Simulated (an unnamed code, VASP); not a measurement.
**Two plane-wave programs on Cd3Ir**

```xyz
4
Lattice="4.0754 0.0000 0.0000 0.0000 4.0754 0.0000 0.0000 0.0000 4.0754" Properties=species:S:1:pos:R:3 pbc="T T T"
Cd    0.0000    2.0377    2.0377
Cd    2.0377    0.0000    2.0377
Cd    2.0377    2.0377    0.0000
Ir    0.0000    0.0000    0.0000
```

Alike in both runs: functional PBEsol; dispersion D3(BJ); k mesh 5 × 5 × 5; occupations fermi-dirac, width 0.05 eV; no spin polarisation.

The unnamed code relaxed the structure, and its values are those at the end. VASP's run is a single point on that final structure, the one shown.

|  | VASP | unnamed code |
| --- | --- | --- |
| version | VASP 6.6.1 | unnamed code |
| potentials or method | VASP PAW PBE potentials, release 64 (Cd, Ir) | plane waves, PAW |
| plane-wave cutoff (eV) | 520 | 420 |
| valence electrons in the cell | 45 | 77 |

The unnamed code gave:

| Item | Value |
| --- | --- |
| pressure (GPa) | 0.0 |

Q: What did VASP give for the same quantities?

A: Pressure (GPa): 1.2.

VASP's potentials were made for PBE, not for PBEsol. VASP's potentials hold 45 valence electrons a cell and the unnamed code's 77, so a difference there can come from the potentials and not from the codes.

Spin-orbit coupling is off throughout.
